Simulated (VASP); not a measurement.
# CaC2 (R-3m) in VASP: further runs

The runs below take CaC2 through single point, with r2SCAN.

Program: VASP 6.6.1. These are calculated values, not measurements. Logs are shortened: lines on timing, memory, paths and dates and some standing lists are left out, and cuts for length are marked.

## Step 1: The cell of the first run

Symmetry: R-3m, No. 166, trigonal system. Conventional cell: a = 3.890 Å, b = 3.890 Å, c = 11.428 Å, α = 90.00°, β = 90.00°, γ = 120.00°. Ca (site symmetry -3m) has 12 C at 2.59 to 3.37 Å within 3.4 Å. Within 1.6 Å of C (site symmetry 3m) lie 1 C at 1.23 Å.

## Step 2: Single point, r2SCAN (uniaxial strain along c: -3.0 %)

Input file POSCAR:

```
CaC2
1.0
    3.8904239382      0.0000000000      0.0000000000
   -1.9452119691      3.3692059620      0.0000000000
    0.0000000000      0.0000000000     11.4284414567
Ca C
3 6
Direct
    0.0000000000      0.0000000000      0.0000000000
    0.6666666667      0.3333333333      0.3333333333
    0.3333333333      0.6666666667      0.6666666667
    0.6666666662      0.3333333338      0.8869816128
    0.6666666671      0.3333333329      0.7796850538
    0.3333333329      0.6666666671      0.2203149462
    0.3333333338      0.6666666662      0.1130183872
   -0.0000000004      0.0000000004      0.5536482795
    0.0000000004     -0.0000000004      0.4463517205
```

Input file INCAR.step1:

```
SYSTEM = CaC2
PREC     = Accurate       ! precision mode
ENCUT    = 660            ! plane-wave cutoff, eV
ISMEAR   = 0              ! smearing method
SIGMA    = 0.02           ! smearing width, eV
LREAL    = .FALSE.        ! projectors in reciprocal space
LASPH    = .TRUE.         ! aspherical terms in the spheres
NELM     = 120            ! most SCF steps
NBANDS   = 37             ! bands
GGA      = PE             ! functional
ALGO     = Normal         ! electronic algorithm
EDIFF    = 1E-5           ! SCF threshold, eV
LWAVE    = .TRUE.         ! write WAVECAR
LCHARG   = .FALSE.        ! write CHGCAR
GGA_COMPAT= .FALSE.
```

Input file INCAR.step2:

```
SYSTEM = CaC2
PREC     = Accurate       ! precision mode
ENCUT    = 660            ! plane-wave cutoff, eV
EDIFF    = 1E-6           ! SCF threshold, eV
ISMEAR   = 0              ! smearing method
SIGMA    = 0.02           ! smearing width, eV
LREAL    = .FALSE.        ! projectors in reciprocal space
LASPH    = .TRUE.         ! aspherical terms in the spheres
NELM     = 120            ! most SCF steps
ALGO     = Normal         ! electronic algorithm
ISIF     = 2              ! what is computed and relaxed
LWAVE    = .FALSE.        ! write WAVECAR
LCHARG   = .TRUE.         ! write CHGCAR
METAGGA  = R2SCAN         ! meta-GGA
LMIXTAU  = .TRUE.       
LELF     = .TRUE.         ! ELF
LVHAR    = .TRUE.       
NBANDS   = 37             ! bands
ISTART   = 1            
GGA_COMPAT= .FALSE.
```

Input file KPOINTS:

```
regular mesh
0
G
  9 9 2
  0 0 0
```

Potentials or basis: VASP PAW PBE potentials, release 64 (Ca_sv, C).

On the command line:

```
> cat potpaw_PBE.64/Ca_sv/POTCAR potpaw_PBE.64/C/POTCAR > POTCAR
> cp INCAR.step1 INCAR
> mpirun -np 1 vasp_std > vasp.out
> cp INCAR.step2 INCAR
> mpirun -np 1 vasp_std > vasp.out
```

OUTCAR:

```text
SYSTEM = CaC2
   PREC = Accurate
   ENCUT = 660
   EDIFF = 1E-6
   ISMEAR = 0
   LREAL = .FALSE.
   LASPH = .TRUE.
   NELM = 120
   ISIF = 2
   METAGGA = R2SCAN
   ISTART = 1

 ion  position               nearest neighbor table
   1  0.000  0.000  0.000-   4 2.59   7 2.59   4 2.59   7 2.59   4 2.59   7 2.59
   2  0.667  0.333  0.333-   6 2.59   6 2.59   9 2.59   9 2.59   9 2.59   6 2.59
   3  0.333  0.667  0.667-   5 2.59   5 2.59   8 2.59   8 2.59   8 2.59   5 2.59
   4  0.667  0.333  0.887-   5 1.23   1 2.59   1 2.59   1 2.59
   5  0.667  0.333  0.780-   4 1.23   3 2.59   3 2.59   3 2.59
   6  0.333  0.667  0.220-   7 1.23   2 2.59   2 2.59   2 2.59
   7  0.333  0.667  0.113-   6 1.23   1 2.59   1 2.59   1 2.59
   8  1.000  0.000  0.554-   9 1.23   3 2.59   3 2.59   3 2.59
   9  0.000  1.000  0.446-   8 1.23   2 2.59   2 2.59   2 2.59

  LATTYP: Found a hexagonal cell.
 ALAT       =     3.8904239382
 C/A-ratio  =     2.9375825458

  Lattice vectors:

 A1 = (   3.8904239382,   0.0000000000,   0.0000000000)
 A2 = (  -1.9452119691,   3.3692059620,   0.0000000000)
 A3 = (   0.0000000000,   0.0000000000,  11.4284414567)

Analysis of symmetry for initial positions (statically):
=====================================================================
 Subroutine PRICEL returns following result:

  LATTYP: Found a trigonal (rhomboedric) cell.
 ALAT       =     4.4223607241
 COS(alpha) =     0.6130493921

  Lattice vectors:

 A1 = (   0.0000000002,  -2.2461373081,   3.8094804852)
 A2 = (   1.9452119687,   1.1230686542,   3.8094804863)
 A3 = (  -1.9452119689,   1.1230686539,   3.8094804852)

   3 primitive cells build up your supercell.

 Routine SETGRP: Setting up the symmetry group for a
 hexagonal supercell.

 Subroutine GETGRP returns: Found 12 space group operations
 (whereof 12 operations were pure point group operations)
 out of a pool of 24 trial point group operations.

The static configuration has the point symmetry D_3d.

Analysis of symmetry for dynamics (positions and initial velocities):
=====================================================================
 Subroutine PRICEL returns following result:

  LATTYP: Found a trigonal (rhomboedric) cell.
 ALAT       =     4.4223607241
 COS(alpha) =     0.6130493921

  Lattice vectors:

 A1 = (   0.0000000002,  -2.2461373081,   3.8094804852)
[... 117 lines left out ...]
   IBRION =     -1    ionic relax: 0-MD 1-quasi-New 2-CG
   NFREE  =      0    steps in history (QN), initial steepest desc. (CG)
   ISIF   =      2    stress and relaxation
   ISYM   =      2    0-nonsym 1-usesym 2-fastsym
   POTIM  = 0.5000    time-step for ionic-motion
   TEBEG  =    0.0;   TEEND  =   0.0 temperature during run
   PSTRESS=    0.0 pullay stress
   NELECT =      54.0000    total number of electrons
   NUPDOWN=      -1.0000    fix difference up-down
   EMIN   =  10.00;   EMAX   =-10.00  energy-range for DOS
   EFERMI =   0.00;   METHOD = LEGACY
   ISMEAR =     0;   SIGMA  =   0.02  broadening in eV -4-tet -1-fermi 0-gaus
   EFERMI_NEDOS =   21; number of points for ismear=-14 and -15
   IALGO  =     38    algorithm
   IMIX   =      4    mixing-type and parameters
     AMIX     =   0.40;   BMIX     =  1.00
     AMIX_MAG =   1.60;   BMIX_MAG =  1.00
  volume/ion in A,a.u.               =      16.64       112.32
  Fermi-wavevector in a.u.,A,eV,Ry     =   1.165115  2.201749 18.469824  1.357494
  Thomas-Fermi vector in A             =   2.301645
   LORBIT       =      0    0 simple, 1 ext, 2 COOP (PROOUT), +10 PAW based schemes
   METAGGA = R2SCAN    functional components
   LHFCALC =     F    Hartree Fock is set to
   AEXX    =    0.0000 exact exchange contribution
   IVDW    =     0    specifies the selected vdW correction
   LEPSILON=     F    determine dielectric tensor
   LRPA    =     F    only Hartree local field effects (RPA)
 non-spin polarized calculation
 Gauss-broadening in eV      SIGMA  =   0.02
  energy-cutoff  :      660.00
  volume of cell :      149.80
 maximum number of plane-waves:      5796
 NGX is ok and might be reduce to    36
   NGX = 17   NGY = 17   NGZ = 47

 number of electron      53.9999999 magnetization

 Free energy of the ion-electron system (eV)
  ---------------------------------------------------
  ext. energy  EPLUGINS =         0.00000000
  ---------------------------------------------------
  free energy    TOTEN  =       -81.47123415 eV

  energy without entropy =      -81.47123415  energy(sigma->0) =      -81.47123415

 E-fermi :   1.2709     XC(G=0):  -9.6608

 val. band max:        1.0756729239   @ k =   0.0000   0.0000   0.5000
 cond. band min:       4.2570477404   @ k =   0.4444  -0.0000   0.0000
 fundamental gap:      3.1813748165
 Fermi energy:         1.2709320357

 k-point     1 :       0.0000    0.0000    0.0000
  band No.  band energies     occupation
      1     -39.5834      2.00000
      2     -39.5813      2.00000
      3     -39.5813      2.00000
      4     -19.8467      2.00000
      5     -19.8467      2.00000
      6     -19.7863      2.00000
[... 949 lines left out ...]
     36       7.4868      0.00000
     37       8.1367      0.00000

------------------------ aborting loop because EDIFF is reached ----------------------------------------

  FORCE on cell =-STRESS in cart. coord.  units (eV):
  Direction    XX          YY          ZZ          XY          YZ          ZX
  --------------------------------------------------------------------------------------
  -------------------------------------------------------------------------------------
  Total        0.0734954      0.0734954      9.1189910     -0.0000000      0.0000000      0.0000000
  in kB        0.7860664      0.7860664     97.5317174     -0.0000000      0.0000000      0.0000000
  external PRESSURE =      33.0346168 kB  Pullay stress =       0.0000000 kB

 VOLUME and BASIS-vectors are now :
 -----------------------------------------------------------------------------
  energy-cutoff  :      660.00
  volume of cell :      149.80
      direct lattice vectors                 reciprocal lattice vectors
     3.890423938  0.000000000  0.000000000     0.257041396  0.148402919  0.000000000
    -1.945211969  3.369205962  0.000000000     0.000000000  0.296805838  0.000000000
     0.000000000  0.000000000 11.428441457     0.000000000  0.000000000  0.087500995

 POSITION                                       TOTAL-FORCE (eV/Angst)
 -----------------------------------------------------------------------------------
      0.00000      0.00000      0.00000        -0.000000      0.000000      0.000000
      1.94521      1.12307      3.80948        -0.000000      0.000000      0.000000
     -0.00000      2.24614      7.61896        -0.000000      0.000000      0.000000
      1.94521      1.12307     10.13682        -0.000000     -0.000000      1.816077
      1.94521      1.12307      8.91058         0.000000      0.000000     -1.816077
     -0.00000      2.24614      2.51786        -0.000000     -0.000000      1.816077
      0.00000      2.24614      1.29162         0.000000      0.000000     -1.816077
      3.89042      0.00000      6.32734        -0.000000     -0.000000      1.816077
     -1.94521      3.36921      5.10110         0.000000     -0.000000     -1.816077
 -----------------------------------------------------------------------------------
    total drift:                                0.000000     -0.000000      0.000000

  FREE ENERGIE OF THE ION-ELECTRON SYSTEM (eV)
  ---------------------------------------------------
  free  energy   TOTEN  =       -81.4712341503 eV

  energy  without entropy=      -81.4712341503  energy(sigma->0) =      -81.47123415
```

OUTCAR.step1:

```text
SYSTEM = CaC2
   PREC = Accurate
   ENCUT = 660
   ISMEAR = 0
   LREAL = .FALSE.
   LASPH = .TRUE.
   NELM = 120
[... 1216 lines left out ...]
      0.00000      2.24614      1.29162         0.000000     -0.000000     -2.386927
      3.89042      0.00000      6.32734        -0.000000     -0.000000      2.386927
     -1.94521      3.36921      5.10110         0.000000     -0.000000     -2.386927
 -----------------------------------------------------------------------------------
    total drift:                                0.000000     -0.000000      0.000000

  FREE ENERGIE OF THE ION-ELECTRON SYSTEM (eV)
  ---------------------------------------------------
  free  energy   TOTEN  =       -60.5424039685 eV

  energy  without entropy=      -60.5424039685  energy(sigma->0) =      -60.54240397
```

It took 16 min on 1 thread of Oxide Virtual Turin-like, shared host; peak memory 0.44 GiB.

Results:

```yaml
Free_energy: -81.4712 eV
Pressure: 3.3 GPa
Largest_force: 1.816 eV/Å
Band_gap_on_the_k_mesh: 3.18 eV
```

Forces on the atoms (eV/Å):
```
Ca   0.000  0.000  0.000
Ca   0.000  0.000  0.000
Ca   0.000  0.000  0.000
C    0.000  0.000  1.816
C    0.000  0.000 -1.816
C    0.000  0.000  1.816
C    0.000  0.000 -1.816
C    0.000  0.000  1.816
C    0.000  0.000 -1.816
```

Levels at points of the mesh, in eV from the valence-band top:
| k point | band 25 | band 26 | band 27 | band 28 | band 29 | band 30 |
| --- | --- | --- | --- | --- | --- | --- |
| (0.00, 0.00, 0.00) | -1.04 | -0.47 | -0.47 | 3.44 | 3.44 | 4.70 |
| (0.00, 0.00, 0.50) | -1.27 | -1.27 | 0.00 | 4.05 | 4.05 | 4.05 |

Caveat: the cell differs from its parent crystal (uniaxial strain along c: -3.0 %); the stress differs along the axes, from 0 to 10 GPa; the PAW data sets were made with another functional, which shifts forces and pressure a little.

## Step 3: Single point, r2SCAN (uniaxial strain along c: -3.0 %, then relaxed in part)

Input file POSCAR:

```
CaC2
1.0
    3.8962757798      0.0000000000      0.0000000000
   -1.9481378899      3.3742738054      0.0000000000
    0.0000000000      0.0000000000     11.4284414567
Ca C
3 6
Direct
    0.0000000000      0.0000000000      0.0000000000
    0.6666666667      0.3333333333      0.3333333333
    0.3333333333      0.6666666667      0.6666666667
    0.6666666657      0.3333333343      0.8877985152
    0.6666666676      0.3333333324      0.7788681515
    0.3333333324      0.6666666676      0.2211318485
    0.3333333343      0.6666666657      0.1122014848
   -0.0000000009      0.0000000009      0.5544651819
    0.0000000009     -0.0000000009      0.4455348181
```

Input file INCAR.step1:

```
  PREC = Accurate
  ENCUT = 660
  ISMEAR = 0
  SIGMA = 0.02
  LREAL = F
  LASPH = T
  NELM = 120
  NBANDS = 37
  GGA = PE
  ALGO = Normal
  EDIFF = 1E-5
  LWAVE = T
  LCHARG = F
  GGA_COMPAT = F
```

Input file INCAR.step2:

```
  PREC = Accurate
  ENCUT = 660
  EDIFF = 1E-6
  ISMEAR = 0
  SIGMA = 0.02
  LREAL = F
  LASPH = T
  NELM = 120
  ALGO = Normal
  ISIF = 2
  LWAVE = F
  LCHARG = F
  METAGGA = R2SCAN
  LMIXTAU = T
  NBANDS = 37
  ISTART = 1
  GGA_COMPAT = F
```

Input file KPOINTS:

```
regular mesh
0
Gamma
  9 9 2
```

Potentials or basis: VASP PAW PBE potentials, release 64 (Ca_sv, C).

On the command line:

```
> cat potpaw_PBE.64/Ca_sv/POTCAR potpaw_PBE.64/C/POTCAR > POTCAR
> cp INCAR.step1 INCAR
> mpirun -np 1 vasp_std > vasp.out
> cp INCAR.step2 INCAR
> mpirun -np 1 vasp_std > vasp.out
```

OUTCAR:

```text
PREC = Accurate
   ENCUT = 660
   EDIFF = 1E-6
   ISMEAR = 0
   LREAL = F
   LASPH = T
   NELM = 120
   ISIF = 2
   METAGGA = R2SCAN
   ISTART = 1

 ion  position               nearest neighbor table
   1  0.000  0.000  0.000-   7 2.59   4 2.59   4 2.59   7 2.59   4 2.59   7 2.59
   2  0.667  0.333  0.333-   6 2.59   6 2.59   9 2.59   9 2.59   9 2.59   6 2.59
   3  0.333  0.667  0.667-   5 2.59   5 2.59   8 2.59   8 2.59   8 2.59   5 2.59
   4  0.667  0.333  0.888-   5 1.24   1 2.59   1 2.59   1 2.59
   5  0.667  0.333  0.779-   4 1.24   3 2.59   3 2.59   3 2.59
   6  0.333  0.667  0.221-   7 1.24   2 2.59   2 2.59   2 2.59
   7  0.333  0.667  0.112-   6 1.24   1 2.59   1 2.59   1 2.59
   8  1.000  0.000  0.554-   9 1.24   3 2.59   3 2.59   3 2.59
   9  0.000  1.000  0.446-   8 1.24   2 2.59   2 2.59   2 2.59

  LATTYP: Found a hexagonal cell.
 ALAT       =     3.8962757798
 C/A-ratio  =     2.9331705717

  Lattice vectors:

 A1 = (   3.8962757798,   0.0000000000,   0.0000000000)
 A2 = (  -1.9481378899,   3.3742738054,   0.0000000000)
 A3 = (   0.0000000000,   0.0000000000,  11.4284414567)

Analysis of symmetry for initial positions (statically):
=====================================================================
 Subroutine PRICEL returns following result:

  LATTYP: Found a trigonal (rhomboedric) cell.
 ALAT       =     4.4240776686
 COS(alpha) =     0.6121856309

  Lattice vectors:

 A1 = (   0.0000000002,  -2.2495158704,   3.8094804852)
 A2 = (   1.9481378895,   1.1247579354,   3.8094804863)
 A3 = (  -1.9481378897,   1.1247579350,   3.8094804852)

   3 primitive cells build up your supercell.

 Routine SETGRP: Setting up the symmetry group for a
 hexagonal supercell.

 Subroutine GETGRP returns: Found 12 space group operations
[... 151 lines left out ...]
  Fermi-wavevector in a.u.,A,eV,Ry     =   1.163948  2.199544 18.432846  1.354776
  Thomas-Fermi vector in A             =   2.300492
   LORBIT       =      0    0 simple, 1 ext, 2 COOP (PROOUT), +10 PAW based schemes
   METAGGA = R2SCAN    functional components
   LHFCALC =     F    Hartree Fock is set to
   AEXX    =    0.0000 exact exchange contribution
   IVDW    =     0    specifies the selected vdW correction
   LEPSILON=     F    determine dielectric tensor
   LRPA    =     F    only Hartree local field effects (RPA)
 non-spin polarized calculation
 Gauss-broadening in eV      SIGMA  =   0.02
  energy-cutoff  :      660.00
  volume of cell :      150.25
 maximum number of plane-waves:      5806
 NGX is ok and might be reduce to    36
   NGX = 17   NGY = 17   NGZ = 47

 number of electron      54.0000001 magnetization

 Free energy of the ion-electron system (eV)
  ---------------------------------------------------
  ext. energy  EPLUGINS =         0.00000000
  ---------------------------------------------------
  free energy    TOTEN  =       -81.52636459 eV

  energy without entropy =      -81.52636459  energy(sigma->0) =      -81.52636459

 E-fermi :   1.2839     XC(G=0):  -9.6585

 val. band max:        1.0965454456   @ k =   0.0000   0.0000   0.5000
 cond. band min:       4.2144543596   @ k =   0.4444   0.0000   0.0000
 fundamental gap:      3.1179089140
 Fermi energy:         1.2839214707

 k-point     1 :       0.0000    0.0000    0.0000
  band No.  band energies     occupation
      1     -39.5883      2.00000
      2     -39.5862      2.00000
      3     -39.5862      2.00000
      4     -19.8513      2.00000
      5     -19.8513      2.00000
      6     -19.7917      2.00000
[... 949 lines left out ...]
     36       7.4666      0.00000
     37       8.1271      0.00000

------------------------ aborting loop because EDIFF is reached ----------------------------------------

  FORCE on cell =-STRESS in cart. coord.  units (eV):
  Direction    XX          YY          ZZ          XY          YZ          ZX
  --------------------------------------------------------------------------------------
  -------------------------------------------------------------------------------------
  Total        0.1888996      0.1888996      3.1477112      0.0000000     -0.0000000      0.0000000
  in kB        2.0143026      2.0143026     33.5651384      0.0000000     -0.0000000      0.0000000
  external PRESSURE =      12.5312479 kB  Pullay stress =       0.0000000 kB

 VOLUME and BASIS-vectors are now :
 -----------------------------------------------------------------------------
  energy-cutoff  :      660.00
  volume of cell :      150.25
      direct lattice vectors                 reciprocal lattice vectors
     3.896275780  0.000000000  0.000000000     0.256655344  0.148180032  0.000000000
    -1.948137890  3.374273805  0.000000000     0.000000000  0.296360064  0.000000000
     0.000000000  0.000000000 11.428441457     0.000000000  0.000000000  0.087500995

 POSITION                                       TOTAL-FORCE (eV/Angst)
 -----------------------------------------------------------------------------------
      0.00000      0.00000      0.00000        -0.000000      0.000000     -0.000000
      1.94814      1.12476      3.80948        -0.000000      0.000000     -0.000000
     -0.00000      2.24952      7.61896        -0.000000      0.000000     -0.000000
      1.94814      1.12476     10.14615         0.000000      0.000000      0.151497
      1.94814      1.12476      8.90125        -0.000000      0.000000     -0.151497
     -0.00000      2.24952      2.52719         0.000000     -0.000000      0.151497
      0.00000      2.24952      1.28229        -0.000000     -0.000000     -0.151497
      3.89628      0.00000      6.33667         0.000000     -0.000000      0.151497
     -1.94814      3.37427      5.09177        -0.000000      0.000000     -0.151497
 -----------------------------------------------------------------------------------
    total drift:                                0.000000     -0.000000      0.000000

  FREE ENERGIE OF THE ION-ELECTRON SYSTEM (eV)
  ---------------------------------------------------
  free  energy   TOTEN  =       -81.5263645931 eV

  energy  without entropy=      -81.5263645931  energy(sigma->0) =      -81.52636459
```

OUTCAR.step1:

```text
PREC = Accurate
   ENCUT = 660
   ISMEAR = 0
   LREAL = F
[... 1217 lines left out ...]
     -0.00000      2.24952      2.52719         0.000000      0.000000      0.733634
      0.00000      2.24952      1.28229        -0.000000     -0.000000     -0.733634
      3.89628      0.00000      6.33667         0.000000      0.000000      0.733634
     -1.94814      3.37427      5.09177        -0.000000     -0.000000     -0.733634
 -----------------------------------------------------------------------------------
    total drift:                                0.000000     -0.000000      0.000000

  FREE ENERGIE OF THE ION-ELECTRON SYSTEM (eV)
  ---------------------------------------------------
  free  energy   TOTEN  =       -60.6306953712 eV

  energy  without entropy=      -60.6306953712  energy(sigma->0) =      -60.63069537
```

Run time: 16 min. Hardware: 1 thread of Oxide Virtual Turin-like, shared host; peak memory 0.43 GiB.

Results:

```
Free energy            : -81.5264 eV
Pressure               : 1.3 GPa
Largest force          : 0.151 eV/Å
Band gap on the k mesh : 3.12 eV
```

Forces in eV/Å, atoms in the order of the input:
```
Ca   0.000  0.000  0.000
Ca   0.000  0.000  0.000
Ca   0.000  0.000  0.000
C    0.000  0.000  0.151
C    0.000  0.000 -0.151
C    0.000  0.000  0.151
C    0.000  0.000 -0.151
C    0.000  0.000  0.151
C    0.000  0.000 -0.151
```

Levels at points of the mesh, in eV from the valence-band top:
```tsv
k point	band 23	band 24	band 25	band 26	band 27	band 28	band 29	band 30	band 31	band 32
(0.00, 0.00, 0.00)	-1.62	-0.99	-0.99	-0.48	-0.48	3.33	3.33	4.67	5.30	5.30
(0.00, 0.00, 0.50)	-1.23	-1.23	-1.23	-1.23	0.00	3.94	3.94	3.94	3.94	4.81
```

Caveat: the cell differs from its parent crystal (uniaxial strain along c: -3.0 %, then relaxed in part); the PAW data sets were made with another functional, which shifts forces and pressure a little.
